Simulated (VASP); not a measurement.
# ThGa2 (P6/mmm) in VASP: further runs

Runs on ThGa2. Level: PBEsol. Tasks: single point.

Program: VASP 6.6.1. These are calculated values, not measurements. Logs are shortened: lines on timing, memory, paths and dates and some standing lists are left out, and cuts for length are marked.

### Step 1. The cell of the first run

Symmetry: P6/mmm, No. 191, hexagonal system. The conventional cell has a = 4.249 Å, b = 4.249 Å, c = 4.253 Å, α = 90.00°, β = 90.00°, γ = 120.00°. Within 4.3 Å of Th (site symmetry 6/mmm) lie 12 Ga at 3.25 Å and 8 Th at 4.25 Å. Within 3.2 Å of Ga (site symmetry -6m2) lie 3 Ga at 2.45 Å.

### Step 2. Single point, PBEsol

Input file INCAR:

```
PREC = Accurate ; ENCUT = 500
EDIFF = 1E-6 ; ISMEAR = 1
SIGMA = 0.1 ; LREAL = F
LASPH = T ; NELM = 200
ALGO = Normal ; ISIF = 2
LWAVE = F ; LCHARG = T
GGA = PS ; LELF = T
LVHAR = T ; NBANDS = 26
GGA_COMPAT = F ; LMAXMIX = 6
```

Input file KPOINTS:

```
regular mesh
0
Gamma
  2 2 2
```

Input file POSCAR:

```
ThGa2
1.0
    4.2490000000      0.0000000000      0.0000000000
   -2.1245000000      3.6797400000      0.0000000000
    0.0000000000      0.0000000000      4.2530000000
Th Ga
1 2
Direct
    0.0000000000      0.0000000000      0.0000000000
    0.3333333333      0.6666666667      0.5000000000
    0.6666666667      0.3333333333      0.5000000000
```

Potentials or basis: VASP PAW PBE potentials, release 64 (Th, Ga_d).

The run is started by

```sh
cat potpaw_PBE.64/Th/POTCAR potpaw_PBE.64/Ga_d/POTCAR > POTCAR
mpirun -np 1 vasp_std > vasp.out
```

OUTCAR:

```text
PREC = Accurate
   ENCUT = 500
   EDIFF = 1E-6
   ISMEAR = 1
   LREAL = F
   LASPH = T
   NELM = 200
   ISIF = 2
   GGA = PS

 ion  position               nearest neighbor table
   1  0.000  0.000  0.000-   2 3.25   2 3.25   3 3.25   3 3.25   2 3.25   3 3.25   2 3.25   3 3.25
                             3 3.25   3 3.25   2 3.25   2 3.25
   2  0.333  0.667  0.500-   3 2.45   3 2.45   3 2.45   1 3.25   1 3.25   1 3.25   1 3.25   1 3.25
                             1 3.25
   3  0.667  0.333  0.500-   2 2.45   2 2.45   2 2.45   1 3.25   1 3.25   1 3.25   1 3.25   1 3.25
                             1 3.25

  LATTYP: Found a hexagonal cell.
 ALAT       =     4.2490000000
 C/A-ratio  =     1.0009413980

  Lattice vectors:

 A1 = (   4.2490000000,   0.0000000000,   0.0000000000)
 A2 = (  -2.1245000000,   3.6797400000,   0.0000000000)
 A3 = (   0.0000000000,   0.0000000000,   4.2530000000)

Analysis of symmetry for initial positions (statically):
=====================================================================
 Subroutine PRICEL returns:
 Original cell was already a primitive cell.

 Routine SETGRP: Setting up the symmetry group for a
 hexagonal supercell.

 Subroutine GETGRP returns: Found 24 space group operations
 (whereof 24 operations were pure point group operations)
 out of a pool of 24 trial point group operations.

The static configuration has the point symmetry D_6h.

Analysis of symmetry for dynamics (positions and initial velocities):
=====================================================================
 Subroutine PRICEL returns:
 Original cell was already a primitive cell.

 Routine SETGRP: Setting up the symmetry group for a
 hexagonal supercell.

 Subroutine GETGRP returns: Found 24 space group operations
 (whereof 24 operations were pure point group operations)
 out of a pool of 24 trial point group operations.

The dynamic configuration has the point symmetry D_6h.

 Subroutine INISYM returns: Found 24 space group operations
 (whereof 24 operations are pure point group operations),
 and found     1 'primitive' translations

----------------------------------------------------------------------------------------

                                     Primitive cell

  volume of cell :      66.4966

  direct lattice vectors                    reciprocal lattice vectors
     4.249000000  0.000000000  0.000000000     0.235349494  0.135879165  0.000000000
    -2.124500000  3.679740000  0.000000000     0.000000000  0.271758331  0.000000000
     0.000000000  0.000000000  4.253000000     0.000000000  0.000000000  0.235128145

  length of vectors
     4.249000000  4.248998319  4.253000000     0.271758223  0.271758331  0.235128145

  position of ions in fractional coordinates (direct lattice)
     0.000000000  0.000000000  0.000000000
     0.333333333  0.666666667  0.500000000
     0.666666667  0.333333333  0.500000000

  ion indices of the primitive-cell ions
   primitive index   ion index
                 1           1
                 2           2
                 3           3

----------------------------------------------------------------------------------------

 KPOINTS: regular mesh

Automatic generation of k-mesh.
 Grid dimensions read from file:
 generate k-points for:    2    2    2

 Generating k-lattice:

  Cartesian coordinates                     Fractional coordinates (reciprocal lattice)
     0.117674747  0.067939583  0.000000000     0.500000000  0.000000000  0.000000000
     0.000000000  0.135879165  0.000000000     0.000000000  0.500000000  0.000000000
     0.000000000  0.000000000  0.117564072     0.000000000  0.000000000  0.500000000

  Length of vectors
     0.135879112  0.135879165  0.117564072

  Shift w.r.t. Gamma in fractional coordinates (k-lattice)
     0.000000000  0.000000000  0.000000000

 Subroutine IBZKPT returns following result:
 ===========================================

 Found      4 irreducible k-points:

 Following reciprocal coordinates:
            Coordinates               Weight
  0.000000  0.000000  0.000000      1.000000
  0.500000  0.000000  0.000000      3.000000
  0.000000  0.000000  0.500000      1.000000
  0.500000  0.000000  0.500000      3.000000
   k-points           NKPTS =      4   k-points in BZ     NKDIM =      4   number of bands    NBANDS=     26
   number of dos      NEDOS =    301   number of ions     NIONS =      3
   total plane-waves  NPLWV =  32768
   dimension x,y,z NGX =    32 NGY =   32 NGZ =   32
   dimension x,y,z NGXF=    64 NGYF=   64 NGZF=   64
   ions per type =               1   2
   NGX,Y,Z   is equivalent  to a cutoff of  12.52, 12.52, 12.51 a.u.
   NGXF,Y,Z  is equivalent  to a cutoff of  25.04, 25.04, 25.02 a.u.
 SYSTEM =  unknown system
   PREC   = accura    normal or accurate (medium, high low for compatibility)
   ISTART =      0    job   : 0-new  1-cont  2-samecut
   ICHARG =      2    charge: 1-file 2-atom 10-const
   ISPIN  =      1    spin polarized calculation?
[... 58 lines left out ...]
 fundamental gap:      0.4483988655
 Fermi energy:         6.5709025236

 k-point     1 :       0.0000    0.0000    0.0000
  band No.  band energies     occupation
      1     -33.0171      2.00000
      2     -10.9206      2.00000
      3     -10.7209      2.00000
      4     -10.7208      2.00000
      5      -7.9089      2.00000
      6      -7.8392      2.00000
      7      -7.8392      2.00000
      8      -7.7997      2.00000
      9      -7.7996      2.00000
     10      -7.6378      2.00000
     11      -7.6378      2.00000
     12      -7.5446      2.00000
     13      -7.5446      2.00000
     14      -7.4852      2.00000
     15      -3.0510      2.00000
     16       5.3303      2.00000
     17       5.3304      2.00000
     18       5.5174      2.00000
     19       6.3178      2.00202
     20       6.4895      1.98706
     21       8.1864     -0.00000
     22       8.1864     -0.00000
     23       8.7548      0.00000
     24       8.7548      0.00000
     25       9.4516      0.00000
     26       9.7220      0.00000

 k-point     2 :       0.5000    0.0000    0.0000
  band No.  band energies     occupation
      1     -33.0003      2.00000
      2     -11.2060      2.00000
      3     -10.8832      2.00000
      4     -10.8154      2.00000
      5      -8.0433      2.00000
      6      -8.0073      2.00000
      7      -7.8461      2.00000
      8      -7.8394      2.00000
      9      -7.6845      2.00000
     10      -7.6052      2.00000
     11      -7.5554      2.00000
     12      -7.5091      2.00000
     13      -7.4369      2.00000
     14      -7.4110      2.00000
     15      -0.0447      2.00000
     16       0.0472      2.00000
     17       5.1004      2.00000
     18       5.3017      2.00000
     19       5.3336      2.00000
     20       7.6802     -0.00000
     21       8.2912     -0.00000
     22       8.6263      0.00000
     23       9.0823      0.00000
     24       9.1031      0.00000
     25       9.1806      0.00000
     26       9.2361      0.00000

 k-point     3 :       0.0000    0.0000    0.5000
  band No.  band energies     occupation
      1     -33.0077      2.00000
      2     -11.3726      2.00000
      3     -10.6840      2.00000
      4     -10.6840      2.00000
      5      -7.8746      2.00000
      6      -7.8384      2.00000
      7      -7.8384      2.00000
      8      -7.8093      2.00000
      9      -7.8092      2.00000
     10      -7.6803      2.00000
     11      -7.6803      2.00000
     12      -7.5071      2.00000
     13      -7.5071      2.00000
     14      -7.4708      2.00000
     15      -1.3303      2.00000
     16       2.1624      2.00000
     17       6.3399      2.00519
     18       6.3399      2.00519
     19       6.9379     -0.00000
     20       6.9379     -0.00000
     21       7.6966     -0.00000
     22       7.7648     -0.00000
     23       7.7648     -0.00000
     24       8.3307     -0.00000
     25       8.4878     -0.00000
     26       9.1887      0.00000

 k-point     4 :       0.5000    0.0000    0.5000
  band No.  band energies     occupation
      1     -32.9916      2.00000
      2     -11.2131      2.00000
      3     -11.1101      2.00000
      4     -10.8060      2.00000
      5      -8.0165      2.00000
      6      -8.0131      2.00000
      7      -7.8405      2.00000
      8      -7.7670      2.00000
      9      -7.7591      2.00000
     10      -7.5853      2.00000
     11      -7.5291      2.00000
     12      -7.5111      2.00000
     13      -7.4366      2.00000
     14      -7.4158      2.00000
     15      -0.9829      2.00000
     16       1.6273      2.00000
     17       4.0360      2.00000
     18       4.3360      2.00000
     19       6.2706      2.00018
     20       7.8394     -0.00000
     21       8.6809      0.00000
     22       8.8911      0.00000
     23       8.8924      0.00000
     24       8.9839      0.00000
     25       9.1753      0.00000
     26       9.2735      0.00000

------------------------ aborting loop because EDIFF is reached ----------------------------------------

  FORCE on cell =-STRESS in cart. coord.  units (eV):
  Direction    XX          YY          ZZ          XY          YZ          ZX
  --------------------------------------------------------------------------------------
  -------------------------------------------------------------------------------------
  Total        0.1362796      0.1362795     -3.5321434      0.0000000      0.0000000      0.0000000
  in kB        3.2835397      3.2835362    -85.1039389      0.0000000      0.0000000      0.0000000
  external PRESSURE =     -26.1789544 kB  Pullay stress =       0.0000000 kB

 VOLUME and BASIS-vectors are now :
 -----------------------------------------------------------------------------
  energy-cutoff  :      500.00
  volume of cell :       66.50
      direct lattice vectors                 reciprocal lattice vectors
     4.249000000  0.000000000  0.000000000     0.235349494  0.135879165  0.000000000
    -2.124500000  3.679740000  0.000000000     0.000000000  0.271758331  0.000000000
     0.000000000  0.000000000  4.253000000     0.000000000  0.000000000  0.235128145

 POSITION                                       TOTAL-FORCE (eV/Angst)
 -----------------------------------------------------------------------------------
      0.00000      0.00000      0.00000         0.000000      0.000000      0.000000
     -0.00000      2.45316      2.12650         0.000000     -0.000000      0.000000
      2.12450      1.22658      2.12650        -0.000000      0.000000      0.000000
 -----------------------------------------------------------------------------------
    total drift:                                0.000000      0.000000     -0.000000

  FREE ENERGIE OF THE ION-ELECTRON SYSTEM (eV)
  ---------------------------------------------------
  free  energy   TOTEN  =       -16.3630441949 eV

  energy  without entropy=      -16.3640545971  energy(sigma->0) =      -16.36338100
```

Run time: 15 s. Hardware: 1 thread of Intel Xeon Platinum 8488C (Sapphire Rapids), shared host; peak memory 0.18 GiB.

Results:

```yaml
Free_energy: -16.3630 eV
Pressure: -2.6 GPa
Band_gap_on_the_k_mesh: zero (band 19 reaches 6.94 eV, above the bottom of band 20 at 6.49 eV)
```

Stress tensor (GPa, compression positive):
```
 0.33  0.00  0.00
 0.00  0.33  0.00
 0.00  0.00 -8.51
```

Caveat: the k points lie up to 0.85 Å⁻¹ apart; the PAW data sets were made with another functional, which shifts forces and pressure a little; spin-orbit coupling is left out, which moves the levels of the heavy elements.

### Step 3. Single point, PBEsol

Input file INCAR:

```
SYSTEM = ThGa2
  PREC = Accurate
  ENCUT = 500
  EDIFF = 1E-6
  ISMEAR = 1
  SIGMA = 0.1
  LREAL = .False.
  LASPH = .True.
  NELM = 200
  ALGO = Normal
  ISIF = 2
  LWAVE = .False.
  LCHARG = .False.
  GGA = PS
  NBANDS = 26
  GGA_COMPAT = .False.
  LMAXMIX = 6
```

Input file KPOINTS:

```
regular mesh
0
Gamma
  3 3 3
  0 0 0
```

POSCAR is that of step 2.

Potentials or basis: VASP PAW PBE potentials, release 64 (Th, Ga_d).

The run is started by

```sh
cat potpaw_PBE.64/Th/POTCAR potpaw_PBE.64/Ga_d/POTCAR > POTCAR
mpirun -np 1 vasp_std > vasp.out
```

Run time: 12 s. Hardware: 1 thread of Intel Xeon Platinum 8488C (Sapphire Rapids), shared host; peak memory 0.18 GiB.

The run converged. Its results:

```yaml
Free_energy: -16.8089 eV
Pressure: -2.8 GPa
Band_gap_on_the_k_mesh: zero (band 19 reaches 7.14 eV, above the bottom of band 20 at 6.47 eV)
```

Stress tensor (GPa, compression positive):
```
-2.14  0.00  0.00
 0.00 -2.14  0.00
 0.00  0.00 -3.99
```

Levels at points of the mesh, in eV from the Fermi level:
| k point | band 16 | band 17 | band 18 | band 19 | band 20 | band 21 | band 22 | band 23 |
| --- | --- | --- | --- | --- | --- | --- | --- | --- |
| (0.00, 0.00, 0.00) | -1.81 | -1.81 | -1.60 | -0.84 | -0.66 | 1.00 | 1.00 | 1.57 |

Caveat: the k points lie up to 0.57 Å⁻¹ apart; the PAW data sets were made with another functional, which shifts forces and pressure a little; spin-orbit coupling is left out, which moves the levels of the heavy elements.

### Step 4. Single point, PBEsol

Input file INCAR:

```
SYSTEM = ThGa2
  PREC = Accurate
  ENCUT = 500
  EDIFF = 1E-6
  ISMEAR = 1
  SIGMA = 0.1
  LREAL = .FALSE.
  LASPH = .TRUE.
  NELM = 200
  ALGO = Normal
  ISIF = 2
  LWAVE = .FALSE.
  LCHARG = .TRUE.
  GGA = PS
  LELF = .TRUE.
  LVHAR = .TRUE.
  NBANDS = 26
  GGA_COMPAT = .FALSE.
  LMAXMIX = 6
```

Input file KPOINTS:

```
Automatic mesh
0
G
  4 4 3
  0 0 0
```

POSCAR is that of step 3.

The run is started by

```sh
cat potpaw_PBE.64/Th/POTCAR potpaw_PBE.64/Ga_d/POTCAR > POTCAR
mpirun -np 1 vasp_std > vasp.out
```

It took 16 s on 1 thread of Intel Xeon Platinum 8488C (Sapphire Rapids), shared host; peak memory 0.18 GiB.

Results (log left out):

- Free energy: -16.7007 eV
- Pressure: -2.4 GPa
- Band gap on the k mesh: zero (band 19 reaches 7.14 eV, above the bottom of band 20 at 6.46 eV)

Stress tensor (GPa, compression positive):
```
-2.74  0.00  0.00
 0.00 -2.74  0.00
 0.00  0.00 -1.70
```

Levels at points of the mesh, in eV from the Fermi level:
```
           k point  band 15  band 16  band 17  band 18  band 19  band 20  band 21  band 22  band 23  band 24
(0.00, 0.00, 0.00)   -10.09    -1.67    -1.67    -1.43    -0.68    -0.52     1.17     1.17     1.76     1.76
(0.50, 0.00, 0.00)    -7.10    -6.98    -1.88    -1.72    -1.68     0.68     1.31     1.63     2.10     2.12
```

Caveat: the k points lie up to 0.49 Å⁻¹ apart; the PAW data sets were made with another functional, which shifts forces and pressure a little; spin-orbit coupling is left out, which moves the levels of the heavy elements.

### Step 5. Single point, PBEsol

Input file INCAR:

```
SYSTEM = ThGa2
PREC = Accurate
ENCUT = 500
EDIFF = 1E-6
ISMEAR = 1
SIGMA = 0.1
LREAL = .False.
LASPH = .True.
NELM = 200
ALGO = Normal
ISIF = 2
LWAVE = .False.
LCHARG = .True.
GGA = PS
LELF = .True.
LVHAR = .True.
NBANDS = 26
GGA_COMPAT = .False.
LMAXMIX = 6
```

Input file KPOINTS:

```
regular mesh
0
Gamma
  4 4 4
  0 0 0
```

POSCAR is that of step 4.

The run is started by

```sh
cat potpaw_PBE.64/Th/POTCAR potpaw_PBE.64/Ga_d/POTCAR > POTCAR
mpirun -np 1 vasp_std > vasp.out
```

It took 26 s on 1 thread of Intel Xeon Platinum 8488C (Sapphire Rapids), shared host; peak memory 0.19 GiB.

It converged, with:

- Free energy: -16.7794 eV
- Pressure: -1.8 GPa
- Band gap on the k mesh: zero (band 19 reaches 6.95 eV, above the bottom of band 20 at 6.45 eV)

Stress tensor (GPa, compression positive):
```
-1.15  0.00  0.00
 0.00 -1.15  0.00
 0.00  0.00 -3.17
```

Levels at points of the mesh, in eV from the Fermi level:
| k point | band 15 | band 16 | band 17 | band 18 | band 19 | band 20 | band 21 | band 22 | band 23 | band 24 |
| --- | --- | --- | --- | --- | --- | --- | --- | --- | --- | --- |
| (0.00, 0.00, 0.00) | -9.97 | -1.58 | -1.58 | -1.33 | -0.60 | -0.43 | 1.28 | 1.28 | 1.83 | 1.83 |
| (0.50, 0.00, 0.00) | -6.98 | -6.87 | -1.76 | -1.59 | -1.59 | 0.77 | 1.39 | 1.70 | 2.18 | 2.21 |
| (0.00, 0.00, 0.50) | -8.27 | -4.73 | -0.59 | -0.59 | 0.06 | 0.06 | 0.78 | 0.89 | 0.89 | 1.43 |
| (0.50, 0.00, 0.50) | -7.91 | -5.31 | -2.87 | -2.55 | -0.63 | 0.95 | 1.75 | 1.97 | 1.97 | 2.06 |

Caveat: the k points lie up to 0.43 Å⁻¹ apart; the PAW data sets were made with another functional, which shifts forces and pressure a little; spin-orbit coupling is left out, which moves the levels of the heavy elements.

### Step 6. Single point, PBEsol

Input file INCAR:

```
PREC = Accurate
ENCUT = 500
EDIFF = 1E-6
ISMEAR = 1
SIGMA = 0.1
LREAL = F
LASPH = T
NELM = 200
ALGO = Normal
ISIF = 2
LWAVE = F
LCHARG = F
GGA = PS
NBANDS = 26
GGA_COMPAT = F
LMAXMIX = 6
```

Input file KPOINTS:

```
regular mesh
0
Gamma
  5 5 5
```

POSCAR is that of step 5.

Potentials or basis: VASP PAW PBE potentials, release 64 (Th, Ga_d).

The run is started by

```sh
cat potpaw_PBE.64/Th/POTCAR potpaw_PBE.64/Ga_d/POTCAR > POTCAR
mpirun -np 1 vasp_std > vasp.out
```

It took 23 s on 1 thread of Intel Xeon Platinum 8488C (Sapphire Rapids), shared host; peak memory 0.19 GiB.

The run converged. Its results:

| Quantity | Value |
| --- | --- |
| Free energy | -16.8063 eV |
| Pressure | -2.6 GPa |
| Band gap on the k mesh | zero (band 19 reaches 7.02 eV, above the bottom of band 20 at 6.45 eV) |

Stress tensor (GPa, compression positive):
```
-2.15  0.00  0.00
 0.00 -2.15  0.00
 0.00  0.00 -3.39
```

Levels at points of the mesh, in eV from the Fermi level:
| k point | band 16 | band 17 | band 18 | band 19 | band 20 | band 21 | band 22 | band 23 |
| --- | --- | --- | --- | --- | --- | --- | --- | --- |
| (0.00, 0.00, 0.00) | -1.51 | -1.51 | -1.24 | -0.52 | -0.35 | 1.34 | 1.34 | 1.91 |

Caveat: the PAW data sets were made with another functional, which shifts forces and pressure a little; spin-orbit coupling is left out, which moves the levels of the heavy elements.

### Step 7. Summary

```csv
k mesh,gap on the mesh (eV),pressure (GPa)
2 × 2 × 2,none,-2.6
3 × 3 × 3,none,-2.8
4 × 4 × 3,none,-2.4
4 × 4 × 4,none,-1.8
5 × 5 × 5,none,-2.6
```

Alike in all rows: task single point; level PBEsol; potentials or basis VASP PAW PBE potentials, release 64 (Th, Ga_d); no spin polarisation; cell as given; cutoff (eV) 500; smearing methfessel-paxton 0.1 eV.

Caveats: some runs use coarse meshes; the PAW data sets were made with another functional, which shifts forces and pressure a little; spin-orbit coupling is left out, which moves the levels of the heavy elements.

Total energies depend on the potentials used, so only differences within one code and one set of settings carry meaning.
